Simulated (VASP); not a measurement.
# Li3Sc4Si4O16 (a cell with a defect) in VASP: further runs

Runs on Li3Sc4Si4O16 (a cell with a defect). Level: PBEsol. Tasks: single point.

All numbers are computed with VASP 6.6.1; they aren't measurements. Logs are shortened: lines on timing, memory, paths and dates and some standing lists are left out, and cuts for length are marked.

## 1. The structure

The cell holds a defect, 27 atoms: a = 10.307 Å, b = 5.901 Å, c = 4.761 Å, α = 90.00°, β = 90.00°, γ = 90.00°.

## 2. Single point, PBEsol

The input, INCAR:

```
PREC = Accurate
ENCUT = 520
EDIFF = 1E-6
ISMEAR = -1
SIGMA = 0.05
LREAL = Auto
LASPH = True
NELM = 80
ALGO = Normal
ISIF = 2
LWAVE = False
LCHARG = False
GGA = PS
NBANDS = 102
NELECT = 166.0
```

The input, KPOINTS:

```
regular mesh
0
Gamma
  1 2 2
```

The input, POSCAR:

```
Li3Sc4Si4O16
1.0
   10.3072000000      0.0000000000      0.0000000000
    0.0000000000      5.9006000000      0.0000000000
    0.0000000000      0.0000000000      4.7611000000
Li Sc Si O
3 4 4 16
Direct
    0.0245653524      0.4629020778      0.0281867636
    0.5071794474      0.0168457445      0.4859381235
    0.4923548587      0.5205741789      0.5030560165
    0.2742257839      0.7768701488      0.0385415135
    0.7338850512      0.2539741721      0.9490033816
    0.2215150574      0.2493136291      0.5336581882
    0.7739541292      0.7448225604      0.4908109471
    0.1020548743      0.7305189303      0.5814622671
    0.9021072648      0.2480086771      0.4096952385
    0.4166990065      0.2683455920      0.0791623784
    0.5845331419      0.7610073552      0.9278738107
    0.1090887923      0.7040639935      0.2474848249
    0.8983817138      0.2463308816      0.7395349814
    0.3927351754      0.2481781514      0.7463191279
    0.5964180379      0.7540419618      0.2714918821
    0.4371798355      0.7478392028      0.8048350171
    0.5607536479      0.2433142392      0.1763878095
    0.0465887923      0.2426024472      0.3095083069
    0.9532656784      0.7306206149      0.6851567915
    0.1844535858      0.9426160052      0.6928860978
    0.8207175567      0.4544453106      0.2556131986
    0.3233661906      0.0598583195      0.2202222176
    0.6634100435      0.5470121683      0.7772783600
    0.8120343061      0.0282683117      0.2752305140
    0.1651660975      0.5242348236      0.7645712125
    0.6628861378      0.9579364810      0.7592573145
    0.3435753648      0.4844931024      0.2362059188
```

Potentials or basis: VASP PAW PBE potentials, release 64 (Li_sv, Sc_sv, Si, O).

Run with:

```console
cat potpaw_PBE.64/Li_sv/POTCAR potpaw_PBE.64/Sc_sv/POTCAR potpaw_PBE.64/Si/POTCAR potpaw_PBE.64/O/POTCAR > POTCAR
mpirun -np 1 vasp_std > vasp.out
```

OUTCAR:

```text
PREC = Accurate
   ENCUT = 520
   EDIFF = 1E-6
   ISMEAR = -1
   LREAL = Auto
   LASPH = True
   NELM = 80
   ISIF = 2
   GGA = PS
   NELECT = 166.0

 ion  position               nearest neighbor table
   1  0.025  0.463  0.028-  18 1.88  25 1.95  12 1.97  13 2.28   9 2.55   8 2.77
   2  0.507  0.017  0.486-  17 2.06  15 2.07  26 2.10  14 2.19  10 2.61  11 2.71
   3  0.492  0.521  0.503-  27 2.00  16 2.05  15 2.06  23 2.20  14 2.23  10 2.63  11 2.65
   4  0.274  0.777  0.039-  22 1.95  12 2.02  16 2.02  27 2.09  20 2.13  25 2.28   8 2.82   8 3.15
                            11 3.24  10 3.26
   5  0.734  0.254  0.949-  13 1.97  23 2.05  21 2.08  17 2.09  26 2.10  24 2.20   9 2.80   9 3.10

   6  0.222  0.249  0.534-  20 2.00  14 2.03  25 2.04  18 2.10  22 2.14  27 2.35  10 2.96   8 3.10
                            10 3.29
   7  0.774  0.745  0.491-  24 2.00  19 2.07  21 2.10  15 2.11  23 2.13  26 2.13  11 2.86   9 3.24
                             9 3.27
   8  0.102  0.731  0.581-  12 1.60  20 1.60  19 1.61  25 1.63   1 2.77   4 2.82   6 3.10   4 3.15

   9  0.902  0.248  0.410-  18 1.56  13 1.57  21 1.65  24 1.72   1 2.55   5 2.80   5 3.10   7 3.24
                             7 3.27
  10  0.417  0.268  0.079-  17 1.56  14 1.61  27 1.66  22 1.70   2 2.61   3 2.63   6 2.96   4 3.26
                             6 3.29
  11  0.585  0.761  0.928-  26 1.63  16 1.63  15 1.64  23 1.66   3 2.65   2 2.71   7 2.86   4 3.24

  12  0.109  0.704  0.247-   8 1.60   1 1.97   4 2.02
  13  0.898  0.246  0.740-   9 1.57   5 1.97   1 2.28
  14  0.393  0.248  0.746-  10 1.61   6 2.03   2 2.19   3 2.23
  15  0.596  0.754  0.271-  11 1.64   3 2.06   2 2.07   7 2.11
  16  0.437  0.748  0.805-  11 1.63   4 2.02   3 2.05
  17  0.561  0.243  0.176-  10 1.56   2 2.06   5 2.09
  18  0.047  0.243  0.310-   9 1.56   1 1.88   6 2.10
  19  0.953  0.731  0.685-   8 1.61   7 2.07
  20  0.184  0.943  0.693-   8 1.60   6 2.00   4 2.13
  21  0.821  0.454  0.256-   9 1.65   5 2.08   7 2.10
  22  0.323  0.060  0.220-  10 1.70   4 1.95   6 2.14
  23  0.663  0.547  0.777-  11 1.66   5 2.05   7 2.13   3 2.20
  24  0.812  0.028  0.275-   9 1.72   7 2.00   5 2.20
  25  0.165  0.524  0.765-   8 1.63   1 1.95   6 2.04   4 2.28
  26  0.663  0.958  0.759-  11 1.63   2 2.10   5 2.10   7 2.13
  27  0.344  0.484  0.236-  10 1.66   3 2.00   4 2.09   6 2.35

  LATTYP: Found a simple orthorhombic cell.
 ALAT       =     4.7611000000
 B/A-ratio  =     1.2393354477
 C/A-ratio  =     2.1648778644

  Lattice vectors:

 A1 = (   0.0000000000,   0.0000000000,  -4.7611000000)
 A2 = (   0.0000000000,   5.9006000000,   0.0000000000)
 A3 = (  10.3072000000,   0.0000000000,   0.0000000000)

Analysis of symmetry for initial positions (statically):
=====================================================================
 Subroutine PRICEL returns:
 Original cell was already a primitive cell.

 Routine SETGRP: Setting up the symmetry group for a
 simple orthorhombic supercell.

 Subroutine GETGRP returns: Found  1 space group operations
 (whereof  1 operations were pure point group operations)
 out of a pool of  8 trial point group operations.

The static configuration has the point symmetry C_1 .

Analysis of symmetry for dynamics (positions and initial velocities):
=====================================================================
 Subroutine PRICEL returns:
 Original cell was already a primitive cell.

 Routine SETGRP: Setting up the symmetry group for a
 simple orthorhombic supercell.

 Subroutine GETGRP returns: Found  1 space group operations
 (whereof  1 operations were pure point group operations)
 out of a pool of  8 trial point group operations.

The dynamic configuration has the point symmetry C_1 .

 Subroutine INISYM returns: Found  1 space group operations
 (whereof  1 operations are pure point group operations),
 and found     1 'primitive' translations

----------------------------------------------------------------------------------------

                                     Primitive cell

  volume of cell :     289.5637

  direct lattice vectors                    reciprocal lattice vectors
    10.307200000  0.000000000  0.000000000     0.097019559  0.000000000  0.000000000
     0.000000000  5.900600000  0.000000000     0.000000000  0.169474291  0.000000000
     0.000000000  0.000000000  4.761100000     0.000000000  0.000000000  0.210035496

  length of vectors
    10.307200000  5.900600000  4.761100000     0.097019559  0.169474291  0.210035496

  position of ions in fractional coordinates (direct lattice)
     0.024565352  0.462902078  0.028186764
     0.507179447  0.016845745  0.485938123
     0.492354859  0.520574179  0.503056016
     0.274225784  0.776870149  0.038541514
     0.733885051  0.253974172  0.949003382
     0.221515057  0.249313629  0.533658188
[... 19 lines left out ...]
     0.662886138  0.957936481  0.759257314
     0.343575365  0.484493102  0.236205919

  ion indices of the primitive-cell ions
   primitive index   ion index
                 1           1
                 2           2
                 3           3
                 4           4
                 5           5
                 6           6
[... 19 lines left out ...]
                26          26
                27          27

----------------------------------------------------------------------------------------

 KPOINTS: regular mesh

Automatic generation of k-mesh.
 Grid dimensions read from file:
 generate k-points for:    1    2    2

 Generating k-lattice:

  Cartesian coordinates                     Fractional coordinates (reciprocal lattice)
     0.097019559  0.000000000  0.000000000     1.000000000  0.000000000  0.000000000
     0.000000000  0.084737145  0.000000000     0.000000000  0.500000000  0.000000000
     0.000000000  0.000000000  0.105017748     0.000000000  0.000000000  0.500000000

  Length of vectors
     0.097019559  0.084737145  0.105017748

  Shift w.r.t. Gamma in fractional coordinates (k-lattice)
     0.000000000  0.000000000  0.000000000

 Subroutine IBZKPT returns following result:
 ===========================================

 Found      4 irreducible k-points:

 Following reciprocal coordinates:
            Coordinates               Weight
  0.000000  0.000000  0.000000      1.000000
  0.000000  0.500000  0.000000      1.000000
  0.000000  0.000000  0.500000      1.000000
  0.000000  0.500000  0.500000      1.000000
   k-points           NKPTS =      4   k-points in BZ     NKDIM =      4   number of bands    NBANDS=    102
   number of dos      NEDOS =    301   number of ions     NIONS =     27
   total plane-waves  NPLWV = 138240
   dimension x,y,z NGX =    80 NGY =   48 NGZ =   36
   dimension x,y,z NGXF=   160 NGYF=   96 NGZF=   72
   ions per type =               3   4   4  16
   NGX,Y,Z   is equivalent  to a cutoff of  12.90, 13.52, 12.57 a.u.
   NGXF,Y,Z  is equivalent  to a cutoff of  25.81, 27.05, 25.14 a.u.
 SYSTEM =  unknown system
   PREC   = accura    normal or accurate (medium, high low for compatibility)
   ISTART =      0    job   : 0-new  1-cont  2-samecut
   ICHARG =      2    charge: 1-file 2-atom 10-const
   ISPIN  =      1    spin polarized calculation?
   LNONCOLLINEAR =      F non collinear calculations
   LSORBIT =      F    spin-orbit coupling
   LASPH  =      T    aspherical Exc in radial PAW
   ENCUT  =  520.0 eV  38.22 Ry    6.18 a.u.  19.16 10.97  8.85*2*pi/ulx,y,z
   NELM   =     80;   NELMIN=  2; NELMDL= -5     # of ELM steps
   EDIFF  = 0.1E-05   stopping-criterion for ELM
   LREAL  =      T    real-space projection
   EDIFFG = 0.1E-04   stopping-criterion for IOM
   NSW    =      0    number of steps for IOM
   IBRION =     -1    ionic relax: 0-MD 1-quasi-New 2-CG
   NFREE  =      0    steps in history (QN), initial steepest desc. (CG)
   ISIF   =      2    stress and relaxation
   ISYM   =      2    0-nonsym 1-usesym 2-fastsym
   POTIM  = 0.5000    time-step for ionic-motion
   TEBEG  =    0.0;   TEEND  =   0.0 temperature during run
   PSTRESS=    0.0 pullay stress
   NELECT =     166.0000    total number of electrons
   NUPDOWN=      -1.0000    fix difference up-down
   EMIN   =  10.00;   EMAX   =-10.00  energy-range for DOS
   EFERMI =   0.00;   METHOD = LEGACY
   ISMEAR =    -1;   SIGMA  =   0.05  broadening in eV -4-tet -1-fermi 0-gaus
   EFERMI_NEDOS =   21; number of points for ismear=-14 and -15
   IALGO  =     38    algorithm
   IMIX   =      4    mixing-type and parameters
     AMIX     =   0.40;   BMIX     =  1.00
     AMIX_MAG =   1.60;   BMIX_MAG =  1.00
  volume/ion in A,a.u.               =      10.72        72.37
  Fermi-wavevector in a.u.,A,eV,Ry     =   1.359970  2.569971 25.164242  1.849520
  Thomas-Fermi vector in A             =   2.486673
   LORBIT       =      0    0 simple, 1 ext, 2 COOP (PROOUT), +10 PAW based schemes
   GGA     = PS    functional components
   LHFCALC =     F    Hartree Fock is set to
   AEXX    =    0.0000 exact exchange contribution
   IVDW    =     0    specifies the selected vdW correction
   LEPSILON=     F    determine dielectric tensor
   LRPA    =     F    only Hartree local field effects (RPA)
 non-spin polarized calculation
  energy-cutoff  :      520.00
  volume of cell :      289.56
 maximum number of plane-waves:      7826
 NGX is ok and might be reduce to    80
   NGX = 39   NGY = 21   NGZ = 17

 number of electron     165.9999999 magnetization

 Free energy of the ion-electron system (eV)
  ---------------------------------------------------
  ext. energy  EPLUGINS =         0.00000000
  ---------------------------------------------------
  free energy    TOTEN  =      -214.33142518 eV

  energy without entropy =     -214.33142518  energy(sigma->0) =     -214.33142518

 E-fermi :   4.2353     XC(G=0): -10.6978

 val. band max:        2.9449652816   @ k =   0.0000   0.0000   0.5000
 cond. band min:       7.1889639684   @ k =   0.0000   0.0000   0.5000
 fundamental gap:      4.2439986868
 Fermi energy:         4.2352691044

 k-point     1 :       0.0000    0.0000    0.0000
  band No.  band energies     occupation
      1     -44.7127      2.00000
      2     -44.4021      2.00000
      3     -44.3989      2.00000
      4     -44.3126      2.00000
      5     -40.1703      2.00000
      6     -39.9498      2.00000
[... 381 lines left out ...]
     94       8.1923      0.00000
     95       8.3460      0.00000
 [bands above 95 left out]

------------------------ aborting loop because EDIFF is reached ----------------------------------------

  FORCE on cell =-STRESS in cart. coord.  units (eV):
  Direction    XX          YY          ZZ          XY          YZ          ZX
  --------------------------------------------------------------------------------------
  -------------------------------------------------------------------------------------
  Total       21.7151616     20.8164052     23.3885370     -0.1240706     -0.1755597     -2.3223420
  in kB      120.1515746    115.1786899    129.4104827     -0.6864918     -0.9713847    -12.8496876
  external PRESSURE =     121.5802491 kB  Pullay stress =       0.0000000 kB

 VOLUME and BASIS-vectors are now :
 -----------------------------------------------------------------------------
  energy-cutoff  :      520.00
  volume of cell :      289.56
      direct lattice vectors                 reciprocal lattice vectors
    10.307200000  0.000000000  0.000000000     0.097019559  0.000000000  0.000000000
     0.000000000  5.900600000  0.000000000     0.000000000  0.169474291  0.000000000
     0.000000000  0.000000000  4.761100000     0.000000000  0.000000000  0.210035496

 POSITION                                       TOTAL-FORCE (eV/Angst)
 -----------------------------------------------------------------------------------
      0.25320      2.73140      0.13420        -0.204740      0.512224     -0.491386
      5.22760      0.09940      2.31360         0.109648     -0.202849      0.161713
      5.07480      3.07170      2.39510         0.019159      0.084507      0.062179
      2.82650      4.58400      0.18350        -0.932054     -1.311976     -0.609648
      7.56430      1.49860      4.51830        -0.142665     -0.640393      0.834928
      2.28320      1.47110      2.54080        -0.557702      0.325314     -0.925976
[... 19 lines left out ...]
      6.83250      5.65240      3.61490        -0.117539      1.227856      0.207610
      3.54130      2.85880      1.12460         0.324287     -0.556379      0.338399
 -----------------------------------------------------------------------------------
    total drift:                                0.003071      0.001098     -0.000900

  FREE ENERGIE OF THE ION-ELECTRON SYSTEM (eV)
  ---------------------------------------------------
  free  energy   TOTEN  =      -214.3314251763 eV

  energy  without entropy=     -214.3314251763  energy(sigma->0) =     -214.33142518
```

Run time: 3.8 min. Hardware: 1 thread of Intel Xeon Platinum 8488C (Sapphire Rapids), shared host; peak memory 0.39 GiB.

What came out:

```
Free energy            : -214.3314 eV
Largest force          : 2.836 eV/Å
Band gap on the k mesh : 4.24 eV, direct
```

Forces on the atoms (eV/Å):
```
Li  -0.205  0.512 -0.491
Li   0.110 -0.203  0.162
Li   0.019  0.085  0.062
Sc  -0.932 -1.312 -0.610
Sc  -0.143 -0.640  0.835
Sc  -0.558  0.325 -0.926
Sc   1.499  0.068 -0.097
Si  -2.731 -0.319 -0.415
Si  -1.454 -1.917 -0.687
Si  -2.780  0.025 -0.561
Si   0.006 -0.905  1.098
O    0.493  0.254 -0.058
O   -0.390  0.302  1.490
O    0.917  0.298 -0.526
O   -0.731 -0.008 -1.232
O    0.933  0.234 -0.256
O    0.787 -0.146  1.152
O    2.293  0.005 -0.538
O   -1.211  0.172 -0.348
O    0.702  0.953  0.942
O    0.298  0.421  0.158
O    1.193  0.995  0.502
O   -0.319 -0.514 -0.074
O    0.869  1.496  0.053
O    1.127 -0.851 -0.180
O   -0.118  1.228  0.208
O    0.324 -0.556  0.338
```

Caveat: the k mesh is coarse (spacing up to 0.66 Å⁻¹), so the values aren't converged; the cell carries a net charge on a neutralising background, which shifts energy and pressure; the cell is charged against a uniform background, so pressure and absolute levels hang on convention; the cutoff is under 1.25 times the usual one of these potentials, so pressure, stress and relaxed cells hold a basis-set (Pulay) error; the PAW data sets were made with another functional, which shifts forces and pressure a little.

## 3. Single point, PBEsol

The input, INCAR:

```
PREC = Accurate ; ENCUT = 520
EDIFF = 1E-6 ; ISMEAR = -1
SIGMA = 0.05 ; LREAL = Auto
LASPH = True ; NELM = 80
ALGO = Normal ; ISIF = 2
LWAVE = False ; LCHARG = False
GGA = PS ; NBANDS = 102
NELECT = 166.0
```

The input, KPOINTS:

```
Automatic mesh
0
Gamma
  1 2 2
```

The input, POSCAR:

```
Li3Sc4Si4O16
1.0
   10.3072000000      0.0000000000      0.0000000000
    0.0000000000      5.9006000000      0.0000000000
    0.0000000000      0.0000000000      4.7611000000
Li Sc Si O
3 4 4 16
Direct
   -0.0144171065      0.4865098465     -0.0271785932
    0.4943437597      0.0146425787      0.5150490433
    0.5020277088      0.5038131715      0.5004095692
    0.2594011953      0.7444327695      0.0143664279
    0.7372128221      0.2425177101      0.9934048854
    0.2296549984      0.2501271057      0.5282602760
    0.7766221670      0.7369589533      0.4749952742
    0.0834950326      0.7789885774      0.5792989015
    0.9087822105      0.2498389994      0.4239146416
    0.4136525924      0.2456529844      0.0789313394
    0.5910140484      0.7650238959      0.9105458823
    0.1016959019      0.7762261465      0.2484719918
    0.8889223067      0.2570755516      0.7585431938
    0.4006325675      0.2291631360      0.7431895990
    0.6030444738      0.7642443141      0.2426120014
    0.4460377212      0.7464664610      0.7889563336
    0.5630142037      0.2600244043      0.2329923757
    0.0617626514      0.2348574721      0.3122597719
    0.9365395064      0.7640239976      0.7013715318
    0.1800683018      0.9653594550      0.7268698410
    0.8277514747      0.4560383690      0.2634895297
    0.3423820242      0.0272514660      0.2409737246
    0.6583844303      0.5233705047      0.7619037617
    0.8207175567      0.0223536589      0.2831068451
    0.1684550605      0.5497745992      0.7127554557
    0.6691341975      0.9684099922      0.7490075823
    0.3365220428      0.4568518456      0.2204322531
```

Potentials or basis: VASP PAW PBE potentials, release 64 (Li_sv, Sc_sv, Si, O).

Run with:

```console
cat potpaw_PBE.64/Li_sv/POTCAR potpaw_PBE.64/Sc_sv/POTCAR potpaw_PBE.64/Si/POTCAR potpaw_PBE.64/O/POTCAR > POTCAR
mpirun -np 1 vasp_std > vasp.out
```

It took 3.3 min on 1 thread of Intel Xeon Platinum 8488C (Sapphire Rapids), shared host; peak memory 0.38 GiB.

Results (log left out):

| Quantity | Value |
| --- | --- |
| Free energy | -214.0375 eV |
| Largest force | 3.388 eV/Å |
| Band gap on the k mesh | 4.41 eV, indirect (least direct gap 4.47 eV) |

Forces in eV/Å, atoms in the order of the input:
```
Li   0.308  0.271  0.034
Li   0.277 -0.315 -0.319
Li   0.124  0.057 -0.044
Sc   2.108  0.491  0.598
Sc  -3.301 -0.587 -0.491
Sc   0.026  0.277 -0.949
Sc  -1.634  0.511  0.466
Si   0.535 -1.019  0.432
Si   0.881 -2.548 -0.617
Si   2.042 -0.865  1.150
Si  -0.021 -2.213 -0.300
O   -0.438 -0.834 -0.589
O    1.531  0.611 -0.987
O    0.442  0.713  0.343
O    0.111 -0.257  0.847
O   -1.096  0.306 -0.067
O   -1.629 -0.300 -1.528
O   -2.198  0.938  0.486
O    1.310 -0.512  0.075
O   -0.757  0.268  0.196
O    1.526 -0.119  0.091
O   -0.305  0.348 -0.467
O    0.538  1.428  0.412
O    1.693  2.546  0.250
O   -1.119  0.076  0.211
O   -0.045 -0.003  0.447
O   -0.909  0.729  0.322
```

Levels at points of the mesh, in eV from the valence-band top:
```tsv
k point	band 79	band 80	band 81	band 82	band 83	band 84	band 85	band 86	band 87	band 88
(0.00, 0.00, 0.00)	-0.77	-0.74	-0.52	-0.36	0.00	4.50	4.64	4.72	4.73	4.88
(0.00, 0.50, 0.00)	-0.91	-0.82	-0.74	-0.54	-0.50	4.69	4.83	4.86	4.93	5.02
(0.00, 0.00, 0.50)	-0.62	-0.51	-0.37	-0.31	-0.06	4.41	4.52	4.74	4.91	5.02
(0.00, 0.50, 0.50)	-0.78	-0.71	-0.50	-0.32	-0.25	4.76	4.83	4.90	5.03	5.09
```

Caveat: the k mesh is coarse (spacing up to 0.66 Å⁻¹), so the values aren't converged; the cell carries a net charge on a neutralising background, which shifts energy and pressure; the cell is charged against a uniform background, so pressure and absolute levels hang on convention; the cutoff is under 1.25 times the usual one of these potentials, so pressure, stress and relaxed cells hold a basis-set (Pulay) error; the PAW data sets were made with another functional, which shifts forces and pressure a little.

(Part 1 of 2 ends here.)
